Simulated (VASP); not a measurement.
# Ti2AlC (P6_3/mmc) in VASP: further runs

Runs on Ti2AlC. Level: r2SCAN. Tasks: single point.

All numbers are computed with VASP 6.6.1; they aren't measurements. Logs are shortened: lines on timing, memory, paths and dates and some standing lists are left out, and cuts for length are marked.

## Step 1: The cell of the first run

Symmetry: P6_3/mmc, No. 194, hexagonal system. Conventional cell: a = 3.057 Å, b = 3.057 Å, c = 13.686 Å, α = 90.00°, β = 90.00°, γ = 120.00°. Ti (site symmetry 3m) has 3 C at 2.11 Å and 3 Al at 2.88 Å and 3 Ti at 2.90 Å within 2.9 Å. Within 3.9 Å of Al (site symmetry -6m2) lie 6 Ti at 2.88 Å and 6 Al at 3.06 Å and 6 C at 3.85 Å. Within 2.8 Å of C (site symmetry -3m) lie 6 Ti at 2.11 Å.

## Step 2: Single point, r2SCAN

Input file POSCAR:

```
Ti2AlC
1.0
    3.0574483753      0.0000000000      0.0000000000
   -1.5287241876      2.6478279638      0.0000000000
    0.0000000000      0.0000000000     13.6859801900
Ti Al C
4 2 2
Direct
    0.3333333300      0.6666666700      0.0840131100
    0.6666666700      0.3333333300      0.5840131100
    0.6666666700      0.3333333300      0.9159868900
    0.3333333300      0.6666666700      0.4159868900
    0.3333333300      0.6666666700      0.7500000000
    0.6666666700      0.3333333300      0.2500000000
    0.0000000000      0.0000000000      0.0000000000
    0.0000000000      0.0000000000      0.5000000000
```

Input file INCAR.step1:

```
SYSTEM = Ti2AlC
ALGO = Normal
EDIFF = 1E-4
ENCUT = 520
GGA = PE
ISMEAR = 0
LASPH = .TRUE.
LCHARG = .FALSE.
LREAL = .FALSE.
LWAVE = .TRUE.
NBANDS = 41
NELM = 100
PREC = Accurate
SIGMA = 0.1
```

Input file INCAR.step2:

```
SYSTEM = Ti2AlC
ALGO = Normal
EDIFF = 1E-6
ENCUT = 520
ISIF = 2
ISMEAR = 0
ISTART = 1
LASPH = .TRUE.
LCHARG = .TRUE.
LELF = .TRUE.
LMIXTAU = .TRUE.
LREAL = .FALSE.
LVHAR = .TRUE.
LWAVE = .FALSE.
METAGGA = R2SCAN
NBANDS = 41
NELM = 100
PREC = Accurate
SIGMA = 0.1
```

Input file KPOINTS:

```
k-points
0
G
  6 6 2
  0 0 0
```

Potentials or basis: VASP PAW PBE potentials, release 64 (Ti_sv, Al, C).

Launch:

```sh
$ cat potpaw_PBE.64/Ti_sv/POTCAR potpaw_PBE.64/Al/POTCAR potpaw_PBE.64/C/POTCAR > POTCAR
$ cp INCAR.step1 INCAR
$ mpirun -np 1 vasp_std > vasp.out
$ cp INCAR.step2 INCAR
$ mpirun -np 1 vasp_std > vasp.out
```

OUTCAR:

```text
SYSTEM = Ti2AlC
   EDIFF = 1E-6
   ENCUT = 520
   ISIF = 2
   ISMEAR = 0
   ISTART = 1
   LASPH = .TRUE.
   LREAL = .FALSE.
   METAGGA = R2SCAN
   NELM = 100
   PREC = Accurate

 ion  position               nearest neighbor table
   1  0.333  0.667  0.084-   7 2.11   7 2.11   7 2.11   6 2.88   6 2.88   6 2.88   3 2.90   3 2.90
                             3 2.90
   2  0.667  0.333  0.584-   8 2.11   8 2.11   8 2.11   5 2.88   5 2.88   5 2.88   4 2.90   4 2.90
                             4 2.90
   3  0.667  0.333  0.916-   7 2.11   7 2.11   7 2.11   5 2.88   5 2.88   5 2.88   1 2.90   1 2.90
                             1 2.90
   4  0.333  0.667  0.416-   8 2.11   8 2.11   8 2.11   6 2.88   6 2.88   6 2.88   2 2.90   2 2.90
                             2 2.90
   5  0.333  0.667  0.750-   2 2.88   3 2.88   2 2.88   3 2.88   2 2.88   3 2.88
   6  0.667  0.333  0.250-   1 2.88   4 2.88   1 2.88   4 2.88   1 2.88   4 2.88
   7  0.000  0.000  0.000-   1 2.11   3 2.11   3 2.11   1 2.11   3 2.11   1 2.11
   8  0.000  0.000  0.500-   2 2.11   4 2.11   2 2.11   4 2.11   2 2.11   4 2.11

  LATTYP: Found a hexagonal cell.
 ALAT       =     3.0574483753
 C/A-ratio  =     4.4762751517

  Lattice vectors:

 A1 = (   3.0574483753,   0.0000000000,   0.0000000000)
 A2 = (  -1.5287241876,   2.6478279638,   0.0000000000)
 A3 = (   0.0000000000,   0.0000000000,  13.6859801900)

Analysis of symmetry for initial positions (statically):
=====================================================================
 Subroutine PRICEL returns:
 Original cell was already a primitive cell.

 Routine SETGRP: Setting up the symmetry group for a
 hexagonal supercell.

 Subroutine GETGRP returns: Found 24 space group operations
 (whereof 12 operations were pure point group operations)
 out of a pool of 24 trial point group operations.

The static configuration has the point symmetry D_3d.
 The point group associated with its full space group is D_6h.

Analysis of symmetry for dynamics (positions and initial velocities):
=====================================================================
 Subroutine PRICEL returns:
 Original cell was already a primitive cell.

 Routine SETGRP: Setting up the symmetry group for a
 hexagonal supercell.

 Subroutine GETGRP returns: Found 24 space group operations
 (whereof 12 operations were pure point group operations)
 out of a pool of 24 trial point group operations.

The dynamic configuration has the point symmetry D_3d.
 The point group associated with its full space group is D_6h.

 Subroutine INISYM returns: Found 24 space group operations
 (whereof 12 operations are pure point group operations),
 and found     1 'primitive' translations

----------------------------------------------------------------------------------------

                                     Primitive cell

  volume of cell :     110.7962

  direct lattice vectors                    reciprocal lattice vectors
     3.057448375  0.000000000  0.000000000     0.327070118  0.188834020  0.000000000
    -1.528724188  2.647827964  0.000000000     0.000000000  0.377668041  0.000000000
     0.000000000  0.000000000 13.685980190     0.000000000  0.000000000  0.073067474

  length of vectors
     3.057448375  3.057448375 13.685980190     0.377668041  0.377668041  0.073067474

  position of ions in fractional coordinates (direct lattice)
     0.333333330  0.666666670  0.084013110
     0.666666670  0.333333330  0.584013110
     0.666666670  0.333333330  0.915986890
     0.333333330  0.666666670  0.415986890
     0.333333330  0.666666670  0.750000000
     0.666666670  0.333333330  0.250000000
     0.000000000  0.000000000  0.000000000
     0.000000000  0.000000000  0.500000000

  ion indices of the primitive-cell ions
   primitive index   ion index
                 1           1
                 2           2
                 3           3
                 4           4
                 5           5
                 6           6
                 7           7
                 8           8

----------------------------------------------------------------------------------------

 KPOINTS: k-points

Automatic generation of k-mesh.
 Grid dimensions read from file:
 generate k-points for:    6    6    2

 Generating k-lattice:

  Cartesian coordinates                     Fractional coordinates (reciprocal lattice)
     0.054511686  0.031472337  0.000000000     0.166666667 -0.000000000  0.000000000
     0.000000000  0.062944674  0.000000000     0.000000000  0.166666667  0.000000000
     0.000000000  0.000000000  0.036533737     0.000000000  0.000000000  0.500000000

  Length of vectors
     0.062944674  0.062944674  0.036533737

  Shift w.r.t. Gamma in fractional coordinates (k-lattice)
     0.000000000  0.000000000  0.000000000

 Subroutine IBZKPT returns following result:
 ===========================================

 Found     14 irreducible k-points:

 Following reciprocal coordinates:
            Coordinates               Weight
  0.000000  0.000000  0.000000      1.000000
  0.166667  0.000000  0.000000      6.000000
  0.333333  0.000000  0.000000      6.000000
  0.500000 -0.000000  0.000000      3.000000
  0.166667  0.166667  0.000000      6.000000
  0.333333  0.166667  0.000000     12.000000
  0.333333  0.333333  0.000000      2.000000
  0.000000  0.000000  0.500000      1.000000
  0.166667  0.000000  0.500000      6.000000
  0.333333  0.000000  0.500000      6.000000
  0.500000 -0.000000  0.500000      3.000000
  0.166667  0.166667  0.500000      6.000000
  0.333333  0.166667  0.500000     12.000000
  0.333333  0.333333  0.500000      2.000000
   k-points           NKPTS =     14   k-points in BZ     NKDIM =     14   number of bands    NBANDS=     41
   number of dos      NEDOS =    301   number of ions     NIONS =      8
   total plane-waves  NPLWV =  62208
   dimension x,y,z NGX =    24 NGY =   24 NGZ =  108
   dimension x,y,z NGXF=    48 NGYF=   48 NGZF=  216
   ions per type =               4   2   2
   NGX,Y,Z   is equivalent  to a cutoff of  13.05, 13.05, 13.12 a.u.
   NGXF,Y,Z  is equivalent  to a cutoff of  26.10, 26.10, 26.24 a.u.
 SYSTEM =  Ti2AlC
   PREC   = accura    normal or accurate (medium, high low for compatibility)
   ISTART =      1    job   : 0-new  1-cont  2-samecut
   ICHARG =      0    charge: 1-file 2-atom 10-const
   ISPIN  =      1    spin polarized calculation?
   LNONCOLLINEAR =      F non collinear calculations
   LSORBIT =      F    spin-orbit coupling
   LASPH  =      T    aspherical Exc in radial PAW
   ENCUT  =  520.0 eV  38.22 Ry    6.18 a.u.   5.68  5.68 25.45*2*pi/ulx,y,z
   NELM   =    100;   NELMIN=  2; NELMDL=  0     # of ELM steps
   EDIFF  = 0.1E-05   stopping-criterion for ELM
   LREAL  =      F    real-space projection
   EDIFFG = 0.1E-04   stopping-criterion for IOM
   NSW    =      0    number of steps for IOM
   IBRION =     -1    ionic relax: 0-MD 1-quasi-New 2-CG
   NFREE  =      0    steps in history (QN), initial steepest desc. (CG)
   ISIF   =      2    stress and relaxation
   ISYM   =      2    0-nonsym 1-usesym 2-fastsym
   POTIM  = 0.5000    time-step for ionic-motion
   TEBEG  =    0.0;   TEEND  =   0.0 temperature during run
   PSTRESS=    0.0 pullay stress
   NELECT =      62.0000    total number of electrons
   NUPDOWN=      -1.0000    fix difference up-down
   EMIN   =  10.00;   EMAX   =-10.00  energy-range for DOS
   EFERMI =   0.00;   METHOD = LEGACY
   ISMEAR =     0;   SIGMA  =   0.10  broadening in eV -4-tet -1-fermi 0-gaus
   EFERMI_NEDOS =   21; number of points for ismear=-14 and -15
   IALGO  =     38    algorithm
   IMIX   =      4    mixing-type and parameters
     AMIX     =   0.40;   BMIX     =  1.00
     AMIX_MAG =   1.60;   BMIX_MAG =  1.00
  volume/ion in A,a.u.               =      13.85        93.46
  Fermi-wavevector in a.u.,A,eV,Ry     =   1.349057  2.549349 24.762006  1.819956
  Thomas-Fermi vector in A             =   2.476676
   LORBIT       =      0    0 simple, 1 ext, 2 COOP (PROOUT), +10 PAW based schemes
   METAGGA = R2SCAN    functional components
   LHFCALC =     F    Hartree Fock is set to
   AEXX    =    0.0000 exact exchange contribution
   IVDW    =     0    specifies the selected vdW correction
   LEPSILON=     F    determine dielectric tensor
   LRPA    =     F    only Hartree local field effects (RPA)
 non-spin polarized calculation
 Gauss-broadening in eV      SIGMA  =   0.10
  energy-cutoff  :      520.00
  volume of cell :      110.80
 maximum number of plane-waves:      2998
 NGX is ok and might be reduce to    24
   NGX = 11   NGY = 11   NGZ = 51

 number of electron      61.9999990 magnetization

 Free energy of the ion-electron system (eV)
  ---------------------------------------------------
  ext. energy  EPLUGINS =         0.00000000
  ---------------------------------------------------
  free energy    TOTEN  =       -91.59776318 eV

  energy without entropy =      -91.58338330  energy(sigma->0) =      -91.59057324

 E-fermi :   8.2670     XC(G=0): -12.2524

 val. band max:        7.9521629166   @ k =   0.3333   0.3333   0.0000
 cond. band min:       8.2790638962   @ k =   0.1667   0.1667   0.0000
 fundamental gap:      0.3269009796
 Fermi energy:         8.2669989365

 k-point     1 :       0.0000    0.0000    0.0000
  band No.  band energies     occupation
      1     -50.8747      2.00000
      2     -50.8747      2.00000
      3     -50.8022      2.00000
      4     -50.8021      2.00000
      5     -26.3486      2.00000
      6     -26.3459      2.00000
[... 33 lines left out ...]
     40      10.9195      0.00000
     41      10.9802      0.00000

 k-point     2 :       0.1667    0.0000    0.0000
  band No.  band energies     occupation
      1     -50.8580      2.00000
      2     -50.8579      2.00000
      3     -50.7939      2.00000
      4     -50.7939      2.00000
      5     -26.3218      2.00000
      6     -26.3197      2.00000
[... 33 lines left out ...]
     40      11.0339      0.00000
     41      11.1375      0.00000

 k-point     3 :       0.3333    0.0000    0.0000
  band No.  band energies     occupation
      1     -50.8218      2.00000
      2     -50.8218      2.00000
      3     -50.7799      2.00000
      4     -50.7799      2.00000
      5     -26.2917      2.00000
      6     -26.2907      2.00000
[... 33 lines left out ...]
     40      11.0399      0.00000
     41      11.2025      0.00000

 k-point     4 :       0.5000   -0.0000    0.0000
  band No.  band energies     occupation
      1     -50.8003      2.00000
      2     -50.8002      2.00000
      3     -50.7763      2.00000
      4     -50.7762      2.00000
      5     -26.3235      2.00000
      6     -26.3229      2.00000
[... 385 lines left out ...]
     40      10.7864      0.00000
     41      11.7136      0.00000

 k-point    13 :       0.3333    0.1667    0.5000
  band No.  band energies     occupation
      1     -50.8003      2.00000
      2     -50.8003      2.00000
      3     -50.7762      2.00000
      4     -50.7762      2.00000
      5     -26.2859      2.00000
      6     -26.2859      2.00000
[... 33 lines left out ...]
     40      11.4166      0.00000
     41      11.7573      0.00000

 k-point    14 :       0.3333    0.3333    0.5000
  band No.  band energies     occupation
      1     -50.7820      2.00000
      2     -50.7820      2.00000
      3     -50.7819      2.00000
      4     -50.7819      2.00000
      5     -26.2092      2.00000
      6     -26.2092      2.00000
[... 33 lines left out ...]
     40      11.0617      0.00000
     41      11.2168      0.00000

------------------------ aborting loop because EDIFF is reached ----------------------------------------

  FORCE on cell =-STRESS in cart. coord.  units (eV):
  Direction    XX          YY          ZZ          XY          YZ          ZX
  --------------------------------------------------------------------------------------
  -------------------------------------------------------------------------------------
  Total       -0.0748956     -0.0748956      0.4372148     -0.0000000      0.0000000      0.0000000
  in kB       -1.0830333     -1.0830333      6.3223803     -0.0000000      0.0000000      0.0000000
  external PRESSURE =       1.3854379 kB  Pullay stress =       0.0000000 kB

 VOLUME and BASIS-vectors are now :
 -----------------------------------------------------------------------------
  energy-cutoff  :      520.00
  volume of cell :      110.80
      direct lattice vectors                 reciprocal lattice vectors
     3.057448375  0.000000000  0.000000000     0.327070118  0.188834020  0.000000000
    -1.528724188  2.647827964  0.000000000     0.000000000  0.377668041  0.000000000
     0.000000000  0.000000000 13.685980190     0.000000000  0.000000000  0.073067474

 POSITION                                       TOTAL-FORCE (eV/Angst)
 -----------------------------------------------------------------------------------
     -0.00000      1.76522      1.14980        -0.000000      0.000000     -0.026278
      1.52872      0.88261      7.99279         0.000000     -0.000000     -0.026278
      1.52872      0.88261     12.53618         0.000000     -0.000000      0.026278
     -0.00000      1.76522      5.69319         0.000000      0.000000      0.026278
     -0.00000      1.76522     10.26449        -0.000000      0.000000      0.000000
      1.52872      0.88261      3.42150        -0.000000      0.000000      0.000000
      0.00000      0.00000      0.00000        -0.000000      0.000000      0.000000
      0.00000      0.00000      6.84299        -0.000000      0.000000      0.000000
 -----------------------------------------------------------------------------------
    total drift:                               -0.000021      0.000012     -0.000000

  FREE ENERGIE OF THE ION-ELECTRON SYSTEM (eV)
  ---------------------------------------------------
  free  energy   TOTEN  =       -91.5977631809 eV

  energy  without entropy=      -91.5833833020  energy(sigma->0) =      -91.59057324
```

Wall time 2.4 min (1 thread of Intel Xeon 6975P-C (Granite Rapids), shared host); peak memory 0.28 GiB.

Results:

| Quantity | Value |
| --- | --- |
| Free energy | -91.5978 eV |
| Pressure | 0.1 GPa |
| Largest force | 0.026 eV/Å |
| Band gap on the k mesh | zero (bands 31 and 32 overlap by 1.95 eV) |

Forces in eV/Å, atoms in the order of the input:
```
Ti   0.000  0.000 -0.026
Ti   0.000  0.000 -0.026
Ti   0.000  0.000  0.026
Ti   0.000  0.000  0.026
Al   0.000  0.000  0.000
Al   0.000  0.000  0.000
C    0.000  0.000  0.000
C    0.000  0.000  0.000
```

Caveat: the k points lie up to 0.40 Å⁻¹ apart, too coarse for converged energies and pressures of a metal; the PAW data sets were made with another functional, which shifts forces and pressure a little.

(Continued in part 2 of 2.)

The gap in the log of VASP goes by the Fermi energy; the results here count the filled bands.